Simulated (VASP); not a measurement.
# LiInRh (P6_3/mmc) in VASP: single point with r2SCAN

Aim: the single point of LiInRh with r2SCAN.

All numbers are computed with VASP 6.6.1; they aren't measurements. Logs are shortened: lines on timing, memory, paths and dates and some standing lists are left out, and cuts for length are marked.

**1. The cell of the first run**

Symmetry: P6_3/mmc, No. 194, hexagonal system. The conventional cell has a = 4.342 Å, b = 4.342 Å, c = 5.703 Å, α = 90.00°, β = 90.00°, γ = 120.00°. Li (site symmetry -6m2) has 5 In at 2.51 to 2.85 Å and 6 Rh at 2.88 Å within 3.3 Å. In (site symmetry -6m2) has 5 Li at 2.51 to 2.85 Å and 6 Rh at 2.88 Å within 3.3 Å. Within 3.8 Å of Rh (site symmetry -3m) lie 2 Rh at 2.85 Å and 6 Li at 2.88 Å and 6 In at 2.88 Å.

**2. Single point, r2SCAN**

POSCAR reads:

```
LiInRh
1.0
    4.3417140000      0.0000000000      0.0000000000
   -2.1708570000      3.7600340000      0.0000000000
    0.0000000000      0.0000000000      5.7032510000
Li In Rh
2 2 2
Direct
    0.3333330000      0.6666670000      0.7500000000
    0.6666670000      0.3333330000      0.2500000000
    0.3333330000      0.6666670000      0.2500000000
    0.6666670000      0.3333330000      0.7500000000
    0.0000000000      0.0000000000      0.0000000000
    0.0000000000      0.0000000000      0.5000000000
```

INCAR.step1 reads:

```
SYSTEM = LiInRh
PREC = Accurate
ENCUT = 520
ISMEAR = 0
SIGMA = 0.1
LREAL = .FALSE.
LASPH = .TRUE.
NELM = 80
NBANDS = 40
GGA = PE
ALGO = Normal
EDIFF = 1E-4
LWAVE = .TRUE.
LCHARG = .FALSE.
```

INCAR.step2 reads:

```
SYSTEM = LiInRh
PREC = Accurate
ENCUT = 520
EDIFF = 1E-7
ISMEAR = 0
SIGMA = 0.1
LREAL = .FALSE.
LASPH = .TRUE.
NELM = 80
ALGO = Normal
ISIF = 2
LWAVE = .FALSE.
LCHARG = .FALSE.
METAGGA = R2SCAN
LMIXTAU = .TRUE.
NBANDS = 40
ISTART = 1
```

KPOINTS reads:

```
regular mesh
0
G
  6 6 4
  0 0 0
```

Potentials or basis: VASP PAW PBE potentials, release 64 (Li_sv, In_d, Rh_pv).

Started as:

```bash
$ cat potpaw_PBE.64/Li_sv/POTCAR potpaw_PBE.64/In_d/POTCAR potpaw_PBE.64/Rh_pv/POTCAR > POTCAR
$ cp INCAR.step1 INCAR
$ mpirun -np 1 vasp_std > vasp.out
$ cp INCAR.step2 INCAR
$ mpirun -np 1 vasp_std > vasp.out
```

OUTCAR:

```text
SYSTEM = LiInRh
   PREC = Accurate
   ENCUT = 520
   EDIFF = 1E-7
   ISMEAR = 0
   LREAL = .FALSE.
   LASPH = .TRUE.
   NELM = 80
   ISIF = 2
   METAGGA = R2SCAN
   ISTART = 1

 ion  position               nearest neighbor table
   1  0.333  0.667  0.750-   4 2.51   4 2.51   4 2.51   3 2.85   3 2.85   5 2.88   6 2.88   6 2.88
                             5 2.88   6 2.88   5 2.88
   2  0.667  0.333  0.250-   3 2.51   3 2.51   3 2.51   4 2.85   4 2.85   5 2.88   6 2.88   5 2.88
                             6 2.88   5 2.88   6 2.88
   3  0.333  0.667  0.250-   2 2.51   2 2.51   2 2.51   1 2.85   1 2.85   5 2.88   6 2.88   6 2.88
                             5 2.88   6 2.88   5 2.88   4 3.80   4 3.80   4 3.80   4 3.80   4 3.80
   4  0.667  0.333  0.750-   1 2.51   1 2.51   1 2.51   2 2.85   2 2.85   5 2.88   6 2.88   5 2.88
                             6 2.88   5 2.88   6 2.88   3 3.80   3 3.80   3 3.80   3 3.80   3 3.80
   5  0.000  0.000  0.000-   6 2.85   6 2.85   3 2.88   4 2.88   1 2.88   2 2.88   1 2.88   3 2.88
                             2 2.88   4 2.88   2 2.88   4 2.88   1 2.88   3 2.88
   6  0.000  0.000  0.500-   5 2.85   5 2.85   3 2.88   4 2.88   1 2.88   2 2.88   1 2.88   3 2.88
                             2 2.88   4 2.88   2 2.88   4 2.88   1 2.88   3 2.88

  LATTYP: Found a hexagonal cell.
 ALAT       =     4.3417140000
 C/A-ratio  =     1.3135943547

  Lattice vectors:

 A1 = (   4.3417140000,   0.0000000000,   0.0000000000)
 A2 = (  -2.1708570000,   3.7600340000,   0.0000000000)
 A3 = (   0.0000000000,   0.0000000000,   5.7032510000)

Analysis of symmetry for initial positions (statically):
=====================================================================
 Subroutine PRICEL returns:
 Original cell was already a primitive cell.

 Routine SETGRP: Setting up the symmetry group for a
 hexagonal supercell.

 Subroutine GETGRP returns: Found 24 space group operations
 (whereof 12 operations were pure point group operations)
 out of a pool of 24 trial point group operations.

The static configuration has the point symmetry D_3d.
 The point group associated with its full space group is D_6h.

Analysis of symmetry for dynamics (positions and initial velocities):
=====================================================================
 Subroutine PRICEL returns:
 Original cell was already a primitive cell.

 Routine SETGRP: Setting up the symmetry group for a
 hexagonal supercell.

 Subroutine GETGRP returns: Found 24 space group operations
 (whereof 12 operations were pure point group operations)
 out of a pool of 24 trial point group operations.

The dynamic configuration has the point symmetry D_3d.
 The point group associated with its full space group is D_6h.

 Subroutine INISYM returns: Found 24 space group operations
 (whereof 12 operations are pure point group operations),
 and found     1 'primitive' translations

----------------------------------------------------------------------------------------

                                     Primitive cell

  volume of cell :      93.1055

  direct lattice vectors                    reciprocal lattice vectors
     4.341714000  0.000000000  0.000000000     0.230323785  0.132977521  0.000000000
    -2.170857000  3.760034000  0.000000000     0.000000000  0.265955042  0.000000000
     0.000000000  0.000000000  5.703251000     0.000000000  0.000000000  0.175338592

  length of vectors
     4.341714000  4.341713463  5.703251000     0.265955009  0.265955042  0.175338592

  position of ions in fractional coordinates (direct lattice)
     0.333333000  0.666667000  0.750000000
     0.666667000  0.333333000  0.250000000
     0.333333000  0.666667000  0.250000000
     0.666667000  0.333333000  0.750000000
     0.000000000  0.000000000  0.000000000
     0.000000000  0.000000000  0.500000000

  ion indices of the primitive-cell ions
   primitive index   ion index
                 1           1
                 2           2
                 3           3
                 4           4
                 5           5
                 6           6

----------------------------------------------------------------------------------------

 KPOINTS: regular mesh

Automatic generation of k-mesh.
 Grid dimensions read from file:
 generate k-points for:    6    6    4

 Generating k-lattice:

  Cartesian coordinates                     Fractional coordinates (reciprocal lattice)
     0.038387297  0.022162920  0.000000000     0.166666667  0.000000000  0.000000000
     0.000000000  0.044325840  0.000000000     0.000000000  0.166666667  0.000000000
     0.000000000  0.000000000  0.043834648     0.000000000  0.000000000  0.250000000

  Length of vectors
     0.044325835  0.044325840  0.043834648

  Shift w.r.t. Gamma in fractional coordinates (k-lattice)
     0.000000000  0.000000000  0.000000000

 Subroutine IBZKPT returns following result:
 ===========================================

 Found     21 irreducible k-points:

 Following reciprocal coordinates:
            Coordinates               Weight
  0.000000  0.000000  0.000000      1.000000
  0.166667 -0.000000  0.000000      6.000000
  0.333333 -0.000000  0.000000      6.000000
  0.500000 -0.000000  0.000000      3.000000
  0.166667  0.166667  0.000000      6.000000
  0.333333  0.166667  0.000000     12.000000
[... 13 lines left out ...]
  0.333333  0.166667  0.500000     12.000000
  0.333333  0.333333  0.500000      2.000000
   k-points           NKPTS =     21   k-points in BZ     NKDIM =     21   number of bands    NBANDS=     40
   number of dos      NEDOS =    301   number of ions     NIONS =      6
   total plane-waves  NPLWV =  43008
   dimension x,y,z NGX =    32 NGY =   32 NGZ =   42
   dimension x,y,z NGXF=    64 NGYF=   64 NGZF=   84
   ions per type =               2   2   2
   NGX,Y,Z   is equivalent  to a cutoff of  12.25, 12.25, 12.24 a.u.
   NGXF,Y,Z  is equivalent  to a cutoff of  24.51, 24.51, 24.49 a.u.
 SYSTEM =  LiInRh
   PREC   = accura    normal or accurate (medium, high low for compatibility)
   ISTART =      1    job   : 0-new  1-cont  2-samecut
   ICHARG =      0    charge: 1-file 2-atom 10-const
   ISPIN  =      1    spin polarized calculation?
   LNONCOLLINEAR =      F non collinear calculations
   LSORBIT =      F    spin-orbit coupling
   LASPH  =      T    aspherical Exc in radial PAW
   ENCUT  =  520.0 eV  38.22 Ry    6.18 a.u.   8.07  8.07 10.60*2*pi/ulx,y,z
   NELM   =     80;   NELMIN=  2; NELMDL=  0     # of ELM steps
   EDIFF  = 0.1E-06   stopping-criterion for ELM
   LREAL  =      F    real-space projection
   EDIFFG = 0.1E-05   stopping-criterion for IOM
   NSW    =      0    number of steps for IOM
   IBRION =     -1    ionic relax: 0-MD 1-quasi-New 2-CG
   NFREE  =      0    steps in history (QN), initial steepest desc. (CG)
   ISIF   =      2    stress and relaxation
   ISYM   =      2    0-nonsym 1-usesym 2-fastsym
   POTIM  = 0.5000    time-step for ionic-motion
   TEBEG  =    0.0;   TEEND  =   0.0 temperature during run
   PSTRESS=    0.0 pullay stress
   NELECT =      62.0000    total number of electrons
   NUPDOWN=      -1.0000    fix difference up-down
   EMIN   =  10.00;   EMAX   =-10.00  energy-range for DOS
   EFERMI =   0.00;   METHOD = LEGACY
   ISMEAR =     0;   SIGMA  =   0.10  broadening in eV -4-tet -1-fermi 0-gaus
   EFERMI_NEDOS =   21; number of points for ismear=-14 and -15
   IALGO  =     38    algorithm
   IMIX   =      4    mixing-type and parameters
     AMIX     =   0.40;   BMIX     =  1.00
     AMIX_MAG =   1.60;   BMIX_MAG =  1.00
  volume/ion in A,a.u.               =      15.52       104.72
  Fermi-wavevector in a.u.,A,eV,Ry     =   1.429597  2.701546 27.806867  2.043747
  Thomas-Fermi vector in A             =   2.549533
   LORBIT       =      0    0 simple, 1 ext, 2 COOP (PROOUT), +10 PAW based schemes
   METAGGA = R2SCAN    functional components
   LHFCALC =     F    Hartree Fock is set to
   AEXX    =    0.0000 exact exchange contribution
   IVDW    =     0    specifies the selected vdW correction
   LEPSILON=     F    determine dielectric tensor
   LRPA    =     F    only Hartree local field effects (RPA)
 non-spin polarized calculation
 Gauss-broadening in eV      SIGMA  =   0.10
  energy-cutoff  :      520.00
  volume of cell :       93.11
 maximum number of plane-waves:      2520
   NGX = 17   NGY = 17   NGZ = 21

 number of electron      61.9999978 magnetization

 Free energy of the ion-electron system (eV)
  ---------------------------------------------------
  ext. energy  EPLUGINS =         0.00000000
  ---------------------------------------------------
  free energy    TOTEN  =      -100.66995039 eV

  energy without entropy =     -100.66099687  energy(sigma->0) =     -100.66547363

 E-fermi :   8.0223     XC(G=0): -12.3661

 val. band max:        7.9787672004   @ k =   0.3333   0.3333   0.0000
 cond. band min:       8.0788485583   @ k =   0.3333   0.1667   0.2500
 fundamental gap:      0.1000813579
 Fermi energy:         8.0223279257

 k-point     1 :       0.0000    0.0000    0.0000
  band No.  band energies     occupation
      1     -39.3828      2.00000
      2     -39.3784      2.00000
      3     -39.1239      2.00000
      4     -39.0254      2.00000
      5     -39.0254      2.00000
      6     -39.0018      2.00000
[... 32 lines left out ...]
     39      13.7614      0.00000
     40      15.9813      0.00000

 k-point     2 :       0.1667   -0.0000    0.0000
  band No.  band energies     occupation
      1     -39.3816      2.00000
      2     -39.3796      2.00000
      3     -39.1252      2.00000
      4     -39.0255      2.00000
      5     -39.0244      2.00000
      6     -39.0022      2.00000
[... 806 lines left out ...]
     39      16.0757      0.00000
     40      16.0757      0.00000

 k-point    21 :       0.3333    0.3333    0.5000
  band No.  band energies     occupation
      1     -39.3803      2.00000
      2     -39.3803      2.00000
      3     -39.0152      2.00000
      4     -39.0152      2.00000
      5     -39.0147      2.00000
      6     -39.0147      2.00000
[... 32 lines left out ...]
     39      16.5232      0.00000
     40      16.5232      0.00000

------------------------ aborting loop because EDIFF is reached ----------------------------------------

  FORCE on cell =-STRESS in cart. coord.  units (eV):
  Direction    XX          YY          ZZ          XY          YZ          ZX
  --------------------------------------------------------------------------------------
  -------------------------------------------------------------------------------------
  Total       -2.0349570     -2.0349563     -1.6979294     -0.0000000      0.0000000      0.0000000
  in kB      -35.0179200    -35.0179085    -29.2182872     -0.0000000      0.0000000      0.0000000
  external PRESSURE =     -33.0847053 kB  Pullay stress =       0.0000000 kB

 VOLUME and BASIS-vectors are now :
 -----------------------------------------------------------------------------
  energy-cutoff  :      520.00
  volume of cell :       93.11
      direct lattice vectors                 reciprocal lattice vectors
     4.341714000  0.000000000  0.000000000     0.230323785  0.132977521  0.000000000
    -2.170857000  3.760034000  0.000000000     0.000000000  0.265955042  0.000000000
     0.000000000  0.000000000  5.703251000     0.000000000  0.000000000  0.175338592

 POSITION                                       TOTAL-FORCE (eV/Angst)
 -----------------------------------------------------------------------------------
     -0.00000      2.50669      4.27744        -0.000000     -0.000000      0.000000
      2.17086      1.25334      1.42581         0.000000      0.000000      0.000000
     -0.00000      2.50669      1.42581         0.000000      0.000000      0.000000
      2.17086      1.25334      4.27744         0.000000     -0.000000      0.000000
      0.00000      0.00000      0.00000        -0.000000     -0.000000      0.000000
      0.00000      0.00000      2.85163        -0.000000     -0.000000      0.000000
 -----------------------------------------------------------------------------------
    total drift:                               -0.000421      0.001064      0.000027

  FREE ENERGIE OF THE ION-ELECTRON SYSTEM (eV)
  ---------------------------------------------------
  free  energy   TOTEN  =      -100.6699503895 eV

  energy  without entropy=     -100.6609968724  energy(sigma->0) =     -100.66547363
```

Run time: 11 min. Hardware: 1 thread of Oxide Virtual Turin-like, shared host; peak memory 0.22 GiB.

Results:

| Quantity | Value |
| --- | --- |
| Free energy | -100.6700 eV |
| Band gap on the k mesh | zero (band 31 reaches 11.04 eV, above the bottom of band 32 at 6.94 eV) |

Levels at points of the mesh, in eV from the Fermi level:
| k point | band 29 | band 30 | band 31 | band 32 | band 33 | band 34 |
| --- | --- | --- | --- | --- | --- | --- |
| (0.00, 0.00, 0.00) | -0.46 | -0.46 | 1.89 | 3.18 | 3.18 | 4.72 |
| (0.50, 0.00, 0.00) | -0.90 | -0.64 | -0.58 | -0.51 | -0.45 | 2.28 |
| (0.00, 0.00, 0.50) | -1.73 | -1.73 | 3.02 | 3.02 | 4.60 | 4.60 |
| (0.50, 0.00, 0.50) | -1.21 | -1.21 | -1.09 | -1.09 | 2.02 | 2.02 |

Caveat: the cutoff is under 1.25 times the usual one of these potentials, so pressure, stress and relaxed cells hold a basis-set (Pulay) error; the PAW data sets were made with another functional, which shifts forces and pressure a little; spin-orbit coupling is left out, which moves the levels of the heavy elements.
